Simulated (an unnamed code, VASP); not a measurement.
# CaSi2 in two plane-wave programs

Aim: how closely do two programs agree when they are given the same cell, functional and k mesh? The cell comes out of the VASP series on this material, whose earlier steps may have relaxed, scaled or displaced it; both programs get it as it stands.

Main program and level: unnamed code; plane waves, with VASP 6.6.1 beside it; relaxation of cell and atoms at PBEsol with D3(BJ).

## (1) Starting point

The structure is trigonal, space group R-3m (No. 166). The conventional cell has a = 3.767 Å, b = 3.767 Å, c = 15.490 Å, α = 90.00°, β = 90.00°, γ = 120.00°. Nearest to Ca lie 8 Si at 3.02 to 3.07 Å. Nearest to Si lie 3 Si at 2.38 Å and 4 Ca at 3.02 to 3.07 Å. Farther neighbours are not listed.

Structure file:

```cif
data_structure
_symmetry_space_group_name_H-M 'R-3m:H'
_symmetry_Int_Tables_number 166
_cell_length_a 3.7674
_cell_length_b 3.7674
_cell_length_c 15.4899
_cell_angle_alpha 90.000
_cell_angle_beta 90.000
_cell_angle_gamma 120.000
_cell_volume 190.40
loop_
_atom_site_label
_atom_site_type_symbol
_atom_site_symmetry_multiplicity
_atom_site_Wyckoff_symbol
_atom_site_fract_x
_atom_site_fract_y
_atom_site_fract_z
_atom_site_occupancy
Ca1 Ca 3 a 0.00000 0.00000 0.00000 1
Si1 Si 6 c 0.33333 0.66667 0.86487 1
```

## (2) VASP: relaxation of cell and atoms, PBEsol with D3(BJ)

The relaxed volume is the usual yardstick between codes: its relative difference is about their pressure difference at one cell divided by the bulk modulus.

Lines of VASP's logs that name or quote its potential files are left out.

INCAR reads:

```
SYSTEM = CaSi2
PREC = Accurate
ENCUT = 450
EDIFF = 1E-06
NELM = 100
ISMEAR = 1
SIGMA = 0.15
LREAL = .FALSE.
ALGO = Normal
GGA = PS
IVDW = 12
NBANDS = 15
LORBIT = 11
LWAVE = .FALSE.
LCHARG = .FALSE.
KPAR = 2
IBRION = 2
NSW = 50
ISIF = 3
EDIFFG = -0.01
```

POSCAR reads:

```
CaSi2
1.0
    1.8837084776      1.0875595966      5.1633034849
   -1.8837084776      1.0875595966      5.1633034849
    0.0000000000     -2.1751191933      5.1633034849
Ca Si
1 2
Direct
    0.0000000000      0.0000000000      0.0000000000
    0.1982047724      0.1982047724      0.1982047724
    0.8017952276      0.8017952276      0.8017952276
```

KPOINTS reads:

```
Automatic mesh
0
Gamma
12 12 12
0 0 0
```

Potentials, in the order of the species: Ca_sv and Si (PBE family, release 64).

Run with:

```sh
$ mpirun -np 2 vasp_std
```

Numbers of over 12 decimals in the logs are rounded to 6 here.

The program printed:

```text
[banner, memory and clock lines left out]
running    2 mpi-ranks, on    1 nodes
 distrk:  each k-point on    1 cores,    2 groups
 distr:  one band on    1 cores,    1 groups

 POSCAR found type information on POSCAR CaSi
 POSCAR found :  2 types and       3 ions
|                                                                             |
|               ----> ADVICE to this user running VASP <----                  |
|                                                                             |
|     You enforced a specific xc type in the INCAR file but a different       |
|     [... a line on the potential file left out ...]
|     I HOPE YOU KNOW WHAT YOU ARE DOING!                                     |
|                                                                             |

 LDA part: xc-table for (Slater+PW92), standard interpolation
 POSCAR, INCAR and KPOINTS ok, starting setup
 FFT: planning ... GRIDC
 FFT: planning ... GRID_SOFT
 FFT: planning ... GRID
 WAVECAR not read
 entering main loop
       N       E                     dE             d eps       ncg     rms          rms(c)
DAV:   1     0.859796723305E+02    0.85980E+02   -0.75096E+03  5670   0.966E+02
DAV:   2    -0.118746202225E+02   -0.97854E+02   -0.94905E+02  6909   0.234E+02
DAV:   3    -0.149951378723E+02   -0.31205E+01   -0.30981E+01  9563   0.381E+01
DAV:   4    -0.150980775028E+02   -0.10294E+00   -0.10289E+00  7532   0.577E+00
DAV:   5    -0.151002750788E+02   -0.21976E-02   -0.21974E-02  9057   0.763E-01    0.570E+00
DAV:   6    -0.149225349662E+02    0.17774E+00   -0.11658E-01  7413   0.196E+00    0.336E+00
DAV:   7    -0.148532664011E+02    0.69269E-01   -0.14067E-01  7344   0.242E+00    0.289E-01
DAV:   8    -0.148529600014E+02    0.30640E-03   -0.18201E-02  7751   0.677E-01    0.154E-01
DAV:   9    -0.148530812675E+02   -0.12127E-03   -0.89760E-04  7675   0.182E-01    0.843E-02
DAV:  10    -0.148531237321E+02   -0.42465E-04   -0.14585E-04  7938   0.641E-02    0.154E-02
DAV:  11    -0.148531206794E+02    0.30527E-05   -0.13030E-05  8108   0.285E-02    0.123E-02
DAV:  12    -0.148531210598E+02   -0.38038E-06   -0.76535E-07  4648   0.590E-03
   1 F= -.15823549E+02 E0= -.15823486E+02  d E =-.158235E+02
 curvature:   0.00 expect dE= 0.000E+00 dE for cont linesearch  0.000E+00
 trial: gam= 0.00000 g(F)=  0.166E-05 g(S)=  0.250E-04 ort = 0.000E+00 (trialstep = 0.100E+01)
 search vector abs. value=  0.266E-04
 reached required accuracy - stopping structural energy minimisation
```

From OUTCAR (step 2):

```text
ion  position               nearest neighbor table
   1  0.000  0.000  0.000-   3 3.02   3 3.02   2 3.02   2 3.02   3 3.02   2 3.02   3 3.07   2 3.07

  LATTYP: Found a trigonal (rhomboedric) cell.
 ALAT       =     5.6027534643
 COS(alpha) =     0.7739240551

 Subroutine GETGRP returns: Found 12 space group operations
 (whereof 12 operations were pure point group operations)

The static configuration has the point symmetry D_3d.

 Found    189 irreducible k-points:

   k-points           NKPTS =    189   k-points in BZ     NKDIM =    189   number of bands    NBANDS=     15

   dimension x,y,z NGX =    40 NGY =   40 NGZ =   40
   dimension x,y,z NGXF=    80 NGYF=   80 NGZF=   80

   ENCUT  =  450.0 eV  33.07 Ry    5.75 a.u.   9.69  9.69  9.69*2*pi/ulx,y,z

   NELECT =      18.0000    total number of electrons

 k-points in reciprocal lattice and weights: Automatic mesh
   0.00000000  0.00000000  0.00000000       0.001
   0.08333333 -0.00000000  0.00000000       0.003
   0.16666667  0.00000000  0.00000000       0.003
   0.25000000 -0.00000000  0.00000000       0.003
   0.33333333 -0.00000000  0.00000000       0.003
   0.41666667 -0.00000000 -0.00000000       0.003
   0.50000000 -0.00000000  0.00000000       0.002
   0.08333333  0.08333333  0.00000000       0.003
   0.16666667  0.08333333  0.00000000       0.007
[...]
-0.41666667  0.50000000  0.41666667       0.003
   0.50000000  0.50000000  0.50000000       0.001

 average (electrostatic) potential at core
       1 -43.7352       2 -83.3379       3 -83.3379

 E-fermi :   5.5585

 k-point     1 :       0.0000    0.0000    0.0000
  band No.  band energies     occupation
    ...
      5      -5.8475      2.00000
      6       1.2979      2.00000
      7       3.0928      2.00000
      8       4.6767      2.00000
      9       4.6767      2.00000
     10       7.9344     -0.00000
     11       8.6093      0.00000
     12       8.6093      0.00000
     13       8.6483      0.00000
     14       8.6483      0.00000
    ...

 k-point     2 :       0.0833   -0.0000    0.0000
  band No.  band energies     occupation
    ...
      5      -5.7556      2.00000
      6       1.2827      2.00000
      7       3.2195      2.00000
      8       4.1039      2.00000
      9       4.5195      2.00000
     10       8.1438     -0.00000
     11       8.3635     -0.00000
     12       8.3958     -0.00000
     13       8.8105      0.00000
     14       9.2538      0.00000
    ...

 k-point     3 :       0.1667    0.0000    0.0000
  band No.  band energies     occupation
    ...
      5      -5.4837      2.00000
      6       1.1982      2.00000
      7       3.0576      2.00000
      8       3.5594      2.00000
      9       4.1556      2.00000
     10       7.5474     -0.00000
     11       7.9706     -0.00000
     12       8.4720     -0.00000
     13       9.4914      0.00000
     14       9.8529      0.00000
    ...

 Edisp (eV)   -0.97043

  Total       0.02039     0.02039    -0.02685     0.00000     0.00000     0.00000
  in kB       0.51473     0.51473    -0.67791     0.00000     0.00000     0.00000
  external pressure =        0.12 kB  Pullay stress =        0.00 kB

  energy-cutoff  :      450.00
  volume of cell :       63.47
      direct lattice vectors                 reciprocal lattice vectors
     1.883708478  1.087559597  5.163303485     0.265433853  0.153248307  0.064558152
    -1.883708478  1.087559597  5.163303485    -0.265433853  0.153248307  0.064558152
     0.000000000 -2.175119193  5.163303485     0.000000000 -0.306496613  0.064558152

 POSITION                                       TOTAL-FORCE (eV/Angst)
 -----------------------------------------------------------------------------------
      0.00000      0.00000      0.00000         0.000000     -0.000000     -0.000000
      0.00000     -0.00000      3.07017         0.000000      0.000000     -0.004143
      0.00000     -0.00000     12.41974         0.000000     -0.000000      0.004143
 -----------------------------------------------------------------------------------
    total drift:                               -0.000000     -0.000000      0.000000

  FREE ENERGIE OF THE ION-ELECTRON SYSTEM (eV)
  ---------------------------------------------------
  free  energy   TOTEN  =       -15.8235485720 eV

  energy  without entropy=      -15.8233602123  energy(sigma->0) =      -15.82348579

 reached required accuracy - stopping structural energy minimisation

 total charge
# of ion       s       p       d       tot
------------------------------------------
    1        2.046   5.854   0.303   8.204
    2        0.768   0.921   0.000   1.689
    3        0.768   0.921   0.000   1.689
--------------------------------------------------
tot          3.583   7.697   0.303  11.583

[... 3 further parts left out ...]
```

CONTCAR:

```
CaSi2
   1.00000000000000
     1.8837084775999999    1.0875595966000000    5.1633034849000001
    -1.8837084775999999    1.0875595966000000    5.1633034849000001
     0.0000000000000000   -2.1751191933000000    5.1633034849000001
  Ca              Si
     1     2
Direct
     0.0000000000000000    0.0000000000000000    0.0000000000000000
     0.1982047723999969    0.1982047723999969    0.1982047723999969
     0.8017952276000031    0.8017952276000031    0.8017952276000031
```

## (3) the unnamed code: relaxation of cell and atoms, PBEsol with D3(BJ)

The unnamed code runs on its default PAW (the set named soft_2) files.

The same cell, functional, mesh and smearing now go to the unnamed code, which takes its cutoff from its data sets.

input.yaml reads:

```yaml
crystal:
  lattice:
    - [1.8837084776, 1.0875595966, 5.1633034849]
    - [-1.8837084776, 1.0875595966, 5.1633034849]
    - [0.0, -2.1751191933, 5.1633034849]
  atoms:
    - { symbol: Ca, position: [0.0, 0.0, 0.0] }
    - { symbol: Si, position: [0.1982047724, 0.1982047724, 0.1982047724] }
    - { symbol: Si, position: [0.8017952276, 0.8017952276, 0.8017952276] }
hamiltonian:
  xc: pbesol
  pseudopotentials: { kind: paw }
  dispersion: d3bj
kpoints:
  mp_grid: { grid: [12, 12, 12] }
scf:
  occupations: { method: methfessel_paxton, width: 0.15 }
relax:
  f_tol: 0.01
  max_steps: 60
  cell: { stress_tol: 0.05 }
output:
  forces: true
  stress: true
```

Run with:

```sh
$ dft run input.yaml --threads 4 --pin off --max-ram 9216MiB --backend cpu --events-out ev --progress --plain --runs-dir out
```

The program printed:

```text
basis.fft_grid_basis auto: the FFT boxes are laid along the combinations [[1, 0, -1], [0, 1, -1], [0, 0, 1]] of the cell's own vectors, 3.767, 3.767 and 5.603 Å long. The dense box has 27×27×40 points. Along the cell's own vectors, as sized, it would have 40×40×40, 2.19 times as many. Of the 12 symmetry operations that the crystal satisfies within crystal.symmetry.tolerance (time reversal apart; of a slab, those that [...]
Engine: dft, aarch64-unknown-linux-gnu
Pseudopotentials: kind: paw
Pseudopotential: Ca, paw, valence charge 10, recommended cutoff 420 eV (normal), Ca.paw
Pseudopotential: Si, paw, valence charge 4, recommended cutoff 420 eV (normal), Si.paw
Functional definition: PBEsol
  exchange = pbesol_x
  correlation = pbesol_c
Crystal: 3 atoms, lattice volume = 63.467 Å³
Basis set: ecut = 420 eV, 1241 PW (Γ), FFT grids on a1−a3, a2−a3, a3, exchange–correlation on 54×54×80 points (8 copies of the dense FFT grid, shifted against one another)
Bands: 13, of which v1, the nominal top of the filled ones, is band 9 counted from 1 (8 counted from 0)
Symmetry: 12 space group operations
Space group: R-3m (ITA 166), of the structure as read, at distance tolerance 4.0e-5 Å
k-points: 189 of 1728
Non-local potential: Ca, projectors of the file, l = 0: 3, l = 1: 2, l = 2: 2
Non-local potential: Si, projectors of the file, l = 0: 2, l = 1: 2, l = 2: 2
PAW form: soft (Blöchl's): semilocal exchange-correlation on the pseudo side does not see the compensation charge
PAW frozen core: Ca, regenerated for the run's functional, and the local potential with it (the file was generated under x = pbe(κ = 0.804, μ = 0.219515), c = pbe(β = 0.066725))
PAW frozen core: Si, regenerated for the run's functional, and the local potential with it (the file was generated under x = pbe(κ = 0.804, μ = 0.219515), c = pbe(β = 0.066725))
PAW one-centre angular grid: Ca, 110 points (default); XC on 64 Gauss nodes
PAW one-centre angular grid: Si, 110 points (default); XC on 64 Gauss nodes
Initial density: superposition of atomic densities (neutral atoms: chi_scale 0, normalization atom), corrected by the library's trained network
Initial wavefunctions: pseudopotential atomic-orbital guess
Functional: x = pbesol(κ = 0.804, μ = 0.123457), c = pbesol(β = 0.046)
SCF iter   1: F=—  HF=-3038.923689 eV  |F-HF|=—  |Δ(HF+E_count)|=         —  Δρ=2.34e-3  dr2=3.23e-3  ethr=1.77e-3  ⟨swp⟩=6.8  Hψ=17234  notcnv=0
preconditioner: auto → Kerker (q_TF=auto, 2.211 Å⁻¹)  [metal: Δε(μ)=0.005 eV  Ē_g=7.018 eV  σ=0.150 eV  W_gap=0.03  n_scr=14 (ndim 8)  ℏωp=14.7 eV  f_vac=0.000  D(μ)=0.90/eV (n_scr^D=2)]
SCF iter   2: F=—  HF=-3038.923583 eV  |F-HF|=—  |Δ(HF+E_count)|=   1.06e-4  S|Δr|=    0.00e0  Δρ=1.32e-3  dr2=9.48e-4  ethr=1.79e-5  ⟨swp⟩=2.5  Hψ=5150  notcnv=0
SCF iter   3: F=—  HF=-3038.923573 eV  |F-HF|=—  |Δ(HF+E_count)|=   1.04e-5  S|Δr|=    0.00e0  Δρ=3.04e-4  dr2=7.91e-5  ethr=5.27e-6  ⟨swp⟩=2.0  Hψ=4165  notcnv=0
SCF iter   4: F=—  HF=-3038.923573 eV  |F-HF|=—  |Δ(HF+E_count)|=   5.42e-7  S|Δr|=    0.00e0  Δρ=7.78e-5  dr2=9.31e-6  ethr=4.39e-7  ⟨swp⟩=2.4  Hψ=3898  notcnv=0
SCF iter   5: F=—  HF=-3038.923573 eV  |F-HF|=—  |Δ(HF+E_count)|=   5.05e-7  S|Δr|=    0.00e0  Δρ=1.79e-5  dr2=5.75e-7  ethr=5.17e-8  ⟨swp⟩=2.2  Hψ=3003  notcnv=0
SCF iter   6: F=-3038.923572 eV  HF=-3038.923573 eV  |F-HF|=2.56e-8  |Δ(HF+E_count)|=   8.22e-8  S|Δr|=    0.00e0  Δρ=4.37e-6  dr2=3.80e-8  ethr=5.56e-10  ⟨swp⟩=4.2  Hψ=8005  notcnv=0
SCF 1 converged in 6 iterations: F = -3038.923572 eV  dr2 = 3.80e-8
  greatest PAW one-centre occupation: 0.995 electrons in one spin orbital (limit 2), on the Ca atom at site 0 (counted from 0), in its partial waves of l = 0
relax step   1: F+E_penalty+E_count = -3038.92357248 eV  Δ(F+E_penalty+E_count) = +0.000e0 eV  max|allowed force component| = 4.604e-4 eV/Å  Δτ_max = 0.0000 Å  P = -0.132 GPa  Ω = 63.467 Å³  (6 SCF iters, dr2 threshold 1.00e-7 eV, accepted)
[...]
relax step   2: F+E_penalty+E_count = -3038.92367048 eV  Δ(F+E_penalty+E_count) = -9.801e-5 eV  max|allowed force component| = 2.884e-3 eV/Å  Δτ_max = 0.0010 Å  P = +0.034 GPa  Ω = 63.310 Å³  energy of the carried Pulay correction = +1.705e-5 eV  (4 SCF iters, dr2 threshold 1.61e-7 eV, accepted)
[...]
relax step   3: F+E_penalty+E_count = -3038.92367439 eV  Δ(F+E_penalty+E_count) = -3.910e-6 eV  max|allowed force component| = 2.225e-4 eV/Å  Δτ_max = 0.0004 Å  P = -0.003 GPa  Ω = 63.346 Å³  energy of the carried Pulay correction = +1.306e-5 eV  (4 SCF iters, dr2 threshold 1.18e-8 eV, accepted)
[...]
relax step   4: F+E_penalty+E_count = -3038.92366178 eV  Δ(F+E_penalty+E_count) = +1.262e-5 eV  max|allowed force component| = 2.259e-4 eV/Å  Δτ_max = 0.0000 Å  P = -0.003 GPa  Ω = 63.346 Å³  stress off target by 4.31e-3 GPa  SCF on the basis re-selected at this cell (its energy is not comparable with the rows above)  (5 SCF iters)
basis re-selected at this cell: Δ(F+E_penalty+E_count) = +1.262e-5 eV, ΔP = -0.000 GPa vs the last step (what re-selecting the basis moved, of the pressure what is left beyond the Pulay correction that the steps carried, after the strain that the cell walked since its last selection, with what the two solves' SCF thresholds leave and, on support functions, any second-order correction that the steps lacked; it is no m [...]
SCF converged after 5 iterations
Stability not checked: this state was not tested for a lower state beside it, because cold or Methfessel-Paxton smearing, or corrected tetrahedra, fill the levels in a way that the test cannot read (fill_not_monotonic; see scf.lower_state_search)
Free energy (F): -3038.923662 eV
Harris-Foulkes:  -3038.923662 eV  (|F-HF|=9.09e-13)
Internal energy: -3038.923422 eV  (E = F + TS)
E sigma→0 (E₀):  -3038.923602 eV
Entropy (-TS):   -0.000240 eV (-0.080 meV/atom)
Fermi energy:    7.802816 eV
--- Per-component energies (eV) ---
  E_band       = -116.542279
  E_kinetic    = 360.822698
  E_local      = -817.907658  (includes V_loc(G=0)·N_el)
  E_nonlocal   = 117.088025
  E_hartree    = 279.375497
  E_xc         = -246.395539
  E_vxc        = -265.570685  (∫ρ·V_xc dr)
  E_paw        = -1834.645899  (= ΣΔE_a)
  E_vpaw       = -69.725659  (= ΣTr[D̂ρ^β])
  E_aug_tail   = 0.000006  (compensation charges beyond the density's cutoff)
  E_ewald      = -896.469877
  E_disp       = -0.972591  (pairwise vdW)
  E_core_change = 0.181916  (= ΣΔE_core)
  E_smearing   = -0.000240  (= −TS)
  E_closure    = 0.000000  (closes the sum)
  Σ components = -3038.923662   (vs F -3038.923662, Δ=0.00e0)
--- Forces (eV/Å), atoms counted from 1 ---
  atom   1  Ca     0.00000000     0.00000000    -0.00000000
  atom   2  Si     0.00000000     0.00000000    -0.00022590
  atom   3  Si    -0.00000000    -0.00000000     0.00022590
  max |Σ_I F_I| component: 3.70e-17 eV/Å
--- Stress (GPa, compression-positive) ---
       -0.004312      -0.000000      -0.000000
       -0.000000      -0.004312      -0.000000
       -0.000000      -0.000000      -0.001212
  P = ⅓ Tr σ = -0.0033 GPa (-0.033 kbar)
--- Relaxed structure (3 steps of the walk, 3 accepted, 1 SCFs on fresh bases) ---
  F+E_penalty+E_count = -3038.92366178 eV   max|allowed force component| = 2.259e-4 eV/Å   (the final SCF, on the basis selected at the relaxed cell)
  cell:  # Å, volume = 63.3463 Å³
    - [1.883530, 1.087457, 5.154487]
    - [-1.883530, 1.087457, 5.154487]
    - [0, -2.174913, 5.154487]
  atoms:
    - { symbol: Ca, position: [0, 0, 0] }
    - { symbol: Si, position: [0.198244, 0.198244, 0.198244] }
    - { symbol: Si, position: [0.801756, 0.801756, 0.801756] }
```

Elapsed: 7.5 s, on 4 threads of Arm Neoverse V1, shared host; peak memory 0.46 GiB.

## (4) Side by side

Known differences besides the PAW data sets themselves: both relaxations stop at a tolerance, which leaves soft axes loose, and VASP keeps its plane-wave basis; the cutoff is 420 eV in the unnamed code and 450 eV in VASP; the unnamed code makes its cores anew for this functional, VASP keeps those of its PBE data sets; VASP leaves aspherical gradient terms in its spheres out (LASPH is not set), the unnamed code keeps them; the unnamed code adds a Pulay correction to the stress that steers its cell, VASP none. Total energies have different zeros and are not compared.

The two programs side by side:

```csv
quantity,unnamed code,VASP,difference
volume (Å³),63.35,63.47,-0.19 %
"edge a after relaxation, in the typed setting (Å)",5.595,5.603,-0.15 %
```

The walks stopped with 0.00 GPa left in the unnamed code and 0.01 GPa in VASP; each walk ends within a tolerance, so the volume difference is uncertain by about these residues over the bulk modulus, most in soft cells.

## (5) Results

```json
{
 "difference in volume (relaxation of cell and atoms, PBEsol with D3(BJ))": "-0.19 %"
}
```

In words: The difference in volume is -0.19 % (relaxation of cell and atoms, PBEsol with D3(BJ)), within the 1.2 % picked in this series as the mark of a large difference, as far as the stopping tolerances let one tell. How closely two codes agree says nothing of how well the functional describes the real material.

[Lines on the potential files, build, host, timing and source positions are cut from VASP's logs without a mark.]

[Logs are printed without paths, hosts, clocks, repeated set-up lines and the standing remarks that a program may print on its own settings, such as how far it seeks lower states.]

[Hosts, paths, dates, database ids (printed as entryN), source tags and the programs' standing remarks are cut or masked in the printed files.]
